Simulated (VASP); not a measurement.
# La3Ag (Pm-3m) in VASP: single point with r2SCAN+D3(BJ)

Aim: the single point of La3Ag with r2SCAN+D3(BJ).

Everything below comes from runs of VASP 6.6.1. Logs are shortened: lines on timing, memory, paths and dates and some standing lists are left out, and cuts for length are marked.

### 1 The cell of the first run

Symmetry: Pm-3m, No. 221, cubic system. Conventional cell: a = 5.020 Å, b = 5.020 Å, c = 5.020 Å, α = 90.00°, β = 90.00°, γ = 90.00°. Within 4.7 Å of La (site symmetry 4/mmm) lie 8 La at 3.55 Å and 4 Ag at 3.55 Å. Ag (site symmetry m-3m) has 12 La at 3.55 Å within 4.7 Å.

### 2 Single point, r2SCAN+D3(BJ)

Contents of POSCAR:

```
La3Ag
1.0
    5.0195020000      0.0000000000      0.0000000000
    0.0000000000      5.0195020000      0.0000000000
    0.0000000000      0.0000000000      5.0195020000
La Ag
3 1
Direct
    0.0000000000      0.5000000000      0.5000000000
    0.5000000000      0.0000000000      0.5000000000
    0.5000000000      0.5000000000      0.0000000000
    0.0000000000      0.0000000000      0.0000000000
```

Contents of INCAR.step1:

```
SYSTEM = La3Ag
PREC = Accurate
ENCUT = 520
ISMEAR = 1
SIGMA = 0.3
LREAL = .False.
LASPH = .True.
NELM = 60
NBANDS = 30
GGA = PE
ALGO = Normal
EDIFF = 1E-4
LWAVE = .True.
LCHARG = .False.
```

Contents of INCAR.step2:

```
SYSTEM = La3Ag
PREC = Accurate
ENCUT = 520
EDIFF = 1E-6
ISMEAR = 1
SIGMA = 0.3
LREAL = .False.
LASPH = .True.
NELM = 60
ALGO = Normal
ISIF = 2
LWAVE = .False.
LCHARG = .False.
METAGGA = R2SCAN
LMIXTAU = .True.
IVDW = 12
VDW_S6 = 1.0
VDW_S8 = 0.78981345
VDW_A1 = 0.49484001
VDW_A2 = 5.73083694
NBANDS = 30
ISTART = 1
```

Contents of KPOINTS:

```
Automatic mesh
0
Gamma
  4 4 4
  0 0 0
```

Potentials or basis: VASP PAW PBE potentials, release 64 (La, Ag).

Started as:

```console
$ cat potpaw_PBE.64/La/POTCAR potpaw_PBE.64/Ag/POTCAR > POTCAR
$ cp INCAR.step1 INCAR
$ mpirun -np 1 vasp_std > vasp.out
$ cp INCAR.step2 INCAR
$ mpirun -np 1 vasp_std > vasp.out
```

OUTCAR:

```text
SYSTEM = La3Ag
   PREC = Accurate
   ENCUT = 520
   EDIFF = 1E-6
   ISMEAR = 1
   LREAL = .False.
   LASPH = .True.
   NELM = 60
   ISIF = 2
   METAGGA = R2SCAN
   IVDW = 12
   ISTART = 1
 IVDW          = 12

 ion  position               nearest neighbor table
   1  0.000  0.500  0.500-   2 3.55   3 3.55   4 3.55   3 3.55   4 3.55   2 3.55   4 3.55   4 3.55
                             2 3.55   3 3.55   3 3.55   2 3.55
   2  0.500  0.000  0.500-   1 3.55   3 3.55   4 3.55   3 3.55   4 3.55   1 3.55   3 3.55   3 3.55
                             1 3.55   4 3.55   4 3.55   1 3.55
   3  0.500  0.500  0.000-   1 3.55   2 3.55   4 3.55   1 3.55   2 3.55   2 3.55   4 3.55   2 3.55
                             1 3.55   4 3.55   1 3.55   4 3.55
   4  0.000  0.000  0.000-   1 3.55   2 3.55   3 3.55   1 3.55   2 3.55   1 3.55   3 3.55   1 3.55
                             2 3.55   3 3.55   2 3.55   3 3.55

  LATTYP: Found a simple cubic cell.
 ALAT       =     5.0195020000

  Lattice vectors:

 A1 = (   5.0195020000,   0.0000000000,   0.0000000000)
 A2 = (   0.0000000000,   5.0195020000,   0.0000000000)
 A3 = (   0.0000000000,   0.0000000000,   5.0195020000)

Analysis of symmetry for initial positions (statically):
=====================================================================
 Subroutine PRICEL returns:
 Original cell was already a primitive cell.

 Routine SETGRP: Setting up the symmetry group for a
 simple cubic supercell.

 Subroutine GETGRP returns: Found 48 space group operations
 (whereof 48 operations were pure point group operations)
 out of a pool of 48 trial point group operations.

The static configuration has the point symmetry O_h .

Analysis of symmetry for dynamics (positions and initial velocities):
=====================================================================
 Subroutine PRICEL returns:
 Original cell was already a primitive cell.

 Routine SETGRP: Setting up the symmetry group for a
 simple cubic supercell.

 Subroutine GETGRP returns: Found 48 space group operations
 (whereof 48 operations were pure point group operations)
 out of a pool of 48 trial point group operations.

The dynamic configuration has the point symmetry O_h .

 Subroutine INISYM returns: Found 48 space group operations
 (whereof 48 operations are pure point group operations),
 and found     1 'primitive' translations

----------------------------------------------------------------------------------------

                                     Primitive cell

  volume of cell :     126.4684

  direct lattice vectors                    reciprocal lattice vectors
     5.019502000  0.000000000  0.000000000     0.199222951  0.000000000  0.000000000
     0.000000000  5.019502000  0.000000000     0.000000000  0.199222951  0.000000000
     0.000000000  0.000000000  5.019502000     0.000000000  0.000000000  0.199222951

  length of vectors
     5.019502000  5.019502000  5.019502000     0.199222951  0.199222951  0.199222951

  position of ions in fractional coordinates (direct lattice)
     0.000000000  0.500000000  0.500000000
     0.500000000  0.000000000  0.500000000
     0.500000000  0.500000000  0.000000000
     0.000000000  0.000000000  0.000000000

  ion indices of the primitive-cell ions
   primitive index   ion index
                 1           1
                 2           2
                 3           3
                 4           4

----------------------------------------------------------------------------------------

 KPOINTS: Automatic mesh

Automatic generation of k-mesh.
 Grid dimensions read from file:
 generate k-points for:    4    4    4

 Generating k-lattice:

  Cartesian coordinates                     Fractional coordinates (reciprocal lattice)
     0.049805738  0.000000000  0.000000000     0.250000000  0.000000000  0.000000000
     0.000000000  0.049805738  0.000000000     0.000000000  0.250000000  0.000000000
     0.000000000  0.000000000  0.049805738     0.000000000  0.000000000  0.250000000

  Length of vectors
     0.049805738  0.049805738  0.049805738

  Shift w.r.t. Gamma in fractional coordinates (k-lattice)
     0.000000000  0.000000000  0.000000000

 Subroutine IBZKPT returns following result:
 ===========================================

 Found     10 irreducible k-points:

 Following reciprocal coordinates:
            Coordinates               Weight
  0.000000  0.000000  0.000000      1.000000
  0.250000  0.000000  0.000000      6.000000
  0.500000  0.000000  0.000000      3.000000
  0.250000  0.250000  0.000000     12.000000
  0.500000  0.250000  0.000000     12.000000
  0.500000  0.500000  0.000000      3.000000
  0.250000  0.250000  0.250000      8.000000
  0.500000  0.250000  0.250000     12.000000
  0.500000  0.500000  0.250000      6.000000
  0.500000  0.500000  0.500000      1.000000
   k-points           NKPTS =     10   k-points in BZ     NKDIM =     10   number of bands    NBANDS=     30
   number of dos      NEDOS =    301   number of ions     NIONS =      4
   total plane-waves  NPLWV =  64000
   dimension x,y,z NGX =    40 NGY =   40 NGZ =   40
   dimension x,y,z NGXF=    80 NGYF=   80 NGZF=   80
   ions per type =               3   1
   NGX,Y,Z   is equivalent  to a cutoff of  13.25, 13.25, 13.25 a.u.
   NGXF,Y,Z  is equivalent  to a cutoff of  26.50, 26.50, 26.50 a.u.
 SYSTEM =  La3Ag
   PREC   = accura    normal or accurate (medium, high low for compatibility)
   ISTART =      1    job   : 0-new  1-cont  2-samecut
   ICHARG =      0    charge: 1-file 2-atom 10-const
   ISPIN  =      1    spin polarized calculation?
   LNONCOLLINEAR =      F non collinear calculations
   LSORBIT =      F    spin-orbit coupling
   LASPH  =      T    aspherical Exc in radial PAW
   ENCUT  =  520.0 eV  38.22 Ry    6.18 a.u.   9.33  9.33  9.33*2*pi/ulx,y,z
   NELM   =     60;   NELMIN=  2; NELMDL=  0     # of ELM steps
   EDIFF  = 0.1E-05   stopping-criterion for ELM
   LREAL  =      F    real-space projection
   EDIFFG = 0.1E-04   stopping-criterion for IOM
   NSW    =      0    number of steps for IOM
   IBRION =     -1    ionic relax: 0-MD 1-quasi-New 2-CG
   NFREE  =      0    steps in history (QN), initial steepest desc. (CG)
   ISIF   =      2    stress and relaxation
   ISYM   =      2    0-nonsym 1-usesym 2-fastsym
   POTIM  = 0.5000    time-step for ionic-motion
   TEBEG  =    0.0;   TEEND  =   0.0 temperature during run
   PSTRESS=    0.0 pullay stress
   NELECT =      44.0000    total number of electrons
   NUPDOWN=      -1.0000    fix difference up-down
   EMIN   =  10.00;   EMAX   =-10.00  energy-range for DOS
   EFERMI =   0.00;   METHOD = LEGACY
   ISMEAR =     1;   SIGMA  =   0.30  broadening in eV -4-tet -1-fermi 0-gaus
   EFERMI_NEDOS =   21; number of points for ismear=-14 and -15
   IALGO  =     38    algorithm
   IMIX   =      4    mixing-type and parameters
     AMIX     =   0.40;   BMIX     =  1.00
     AMIX_MAG =   1.60;   BMIX_MAG =  1.00
  volume/ion in A,a.u.               =      31.62       213.36
  Fermi-wavevector in a.u.,A,eV,Ry     =   1.151415  2.175858 18.038002  1.325756
  Thomas-Fermi vector in A             =   2.288072
   LORBIT       =      0    0 simple, 1 ext, 2 COOP (PROOUT), +10 PAW based schemes
   METAGGA = R2SCAN    functional components
   LHFCALC =     F    Hartree Fock is set to
   AEXX    =    0.0000 exact exchange contribution
   IVDW    =    12    specifies the selected vdW correction
   LEPSILON=     F    determine dielectric tensor
   LRPA    =     F    only Hartree local field effects (RPA)
 non-spin polarized calculation
 Methfessel and Paxton  Order N= 1 SIGMA  =   0.30
  energy-cutoff  :      520.00
  volume of cell :      126.47
 maximum number of plane-waves:      3448
 NGX is ok and might be reduce to    40
   NGX = 19   NGY = 19   NGZ = 19

 number of electron      43.9999996 magnetization

 Free energy of the ion-electron system (eV)
  ---------------------------------------------------
  ext. energy  EPLUGINS =         0.00000000
  ---------------------------------------------------
  free energy    TOTEN  =      -110.61172512 eV

  energy without entropy =     -110.63516982  energy(sigma->0) =     -110.61954002

 E-fermi :   8.0917     XC(G=0): -10.6626

 val. band max:        7.9939152578   @ k =   0.2500   0.2500   0.2500
 cond. band min:       8.1865072866   @ k =   0.2500   0.2500   0.0000
 fundamental gap:      0.1925920287
 Fermi energy:         8.0916655874

 k-point     1 :       0.0000    0.0000    0.0000
  band No.  band energies     occupation
      1     -26.0637      2.00000
      2     -25.6848      2.00000
      3     -25.6848      2.00000
      4      -9.9229      2.00000
      5      -9.9229      2.00000
      6      -9.9229      2.00000
[... 22 lines left out ...]
     29      10.1847     -0.00000
     30      10.1847     -0.00000

 k-point     2 :       0.2500    0.0000    0.0000
  band No.  band energies     occupation
      1     -26.0166      2.00000
      2     -25.7342      2.00000
      3     -25.6840      2.00000
      4      -9.8175      2.00000
      5      -9.8175      2.00000
      6      -9.7547      2.00000
[... 22 lines left out ...]
     29       9.9476     -0.00000
     30      10.1777     -0.00000

 k-point     3 :       0.5000    0.0000    0.0000
  band No.  band energies     occupation
      1     -25.9397      2.00000
      2     -25.8134      2.00000
      3     -25.6831      2.00000
      4      -9.6704      2.00000
      5      -9.6704      2.00000
      6      -9.3292      2.00000
[... 22 lines left out ...]
     29       9.8081     -0.00000
     30      10.0134     -0.00000

 k-point     4 :       0.2500    0.2500    0.0000
  band No.  band energies     occupation
      1     -25.9744      2.00000
      2     -25.7485      2.00000
      3     -25.7120      2.00000
      4      -9.9062      2.00000
      5      -9.7044      2.00000
      6      -9.4818      2.00000
[... 154 lines left out ...]
     29      10.0995     -0.00000
     30      10.1685     -0.00000

 k-point     9 :       0.5000    0.5000    0.2500
  band No.  band energies     occupation
      1     -25.8103      2.00000
      2     -25.8096      2.00000
      3     -25.8096      2.00000
      4     -10.2664      2.00000
      5      -9.7865      2.00000
      6      -9.5968      2.00000
[... 22 lines left out ...]
     29       9.8239     -0.00000
     30      10.1389     -0.00000

 k-point    10 :       0.5000    0.5000    0.5000
  band No.  band energies     occupation
      1     -25.8084      2.00000
      2     -25.8084      2.00000
      3     -25.8084      2.00000
      4     -10.4871      2.00000
      5      -9.7773      2.00000
      6      -9.7773      2.00000
[... 22 lines left out ...]
     29       9.8788     -0.00000
     30       9.8788     -0.00000

------------------------ aborting loop because EDIFF is reached ----------------------------------------

 Edisp (eV)   -0.83915

 E8    (eV) :    -0.3735

  FORCE on cell =-STRESS in cart. coord.  units (eV):
  Direction    XX          YY          ZZ          XY          YZ          ZX
  --------------------------------------------------------------------------------------
  -------------------------------------------------------------------------------------
  Total      -1.29370    -1.29370    -1.29370    -0.00000     0.00000    -0.00000
  in kB     -16.38931   -16.38931   -16.38931    -0.00000     0.00000    -0.00000
  external pressure =      -16.39 kB  Pullay stress =        0.00 kB

 VOLUME and BASIS-vectors are now :
 -----------------------------------------------------------------------------
  energy-cutoff  :      520.00
  volume of cell :      126.47
      direct lattice vectors                 reciprocal lattice vectors
     5.019502000  0.000000000  0.000000000     0.199222951  0.000000000  0.000000000
     0.000000000  5.019502000  0.000000000     0.000000000  0.199222951  0.000000000
     0.000000000  0.000000000  5.019502000     0.000000000  0.000000000  0.199222951

 POSITION                                       TOTAL-FORCE (eV/Angst)
 -----------------------------------------------------------------------------------
      0.00000      2.50975      2.50975         0.000000      0.000000      0.000000
      2.50975      0.00000      2.50975         0.000000      0.000000      0.000000
      2.50975      2.50975      0.00000         0.000000      0.000000      0.000000
      0.00000      0.00000      0.00000         0.000000      0.000000      0.000000
 -----------------------------------------------------------------------------------
    total drift:                                0.000000      0.000000     -0.000000

  FREE ENERGIE OF THE ION-ELECTRON SYSTEM (eV)
  ---------------------------------------------------
  free  energy   TOTEN  =      -111.4508712817 eV

  energy  without entropy=     -111.4743159807  energy(sigma->0) =     -111.45868618
```

Run time: 2.8 min. Hardware: 1 thread of Intel Xeon Platinum 8375C at 2.90GHz (Ice Lake), shared host; peak memory 0.28 GiB.

Results:

```yaml
Free_energy: -111.4509 eV
Pressure: -1.6 GPa
Band_gap_on_the_k_mesh: zero (bands 22 and 23 overlap by 1.69 eV)
Dispersion_energy_per_atom: -0.210 eV
```

Caveat: three body term missing; the PAW data sets were made with another functional, which shifts forces and pressure a little; spin-orbit coupling is left out, which moves the levels of the heavy elements.

The gap in the log of VASP goes by the Fermi energy; the results here count the filled bands.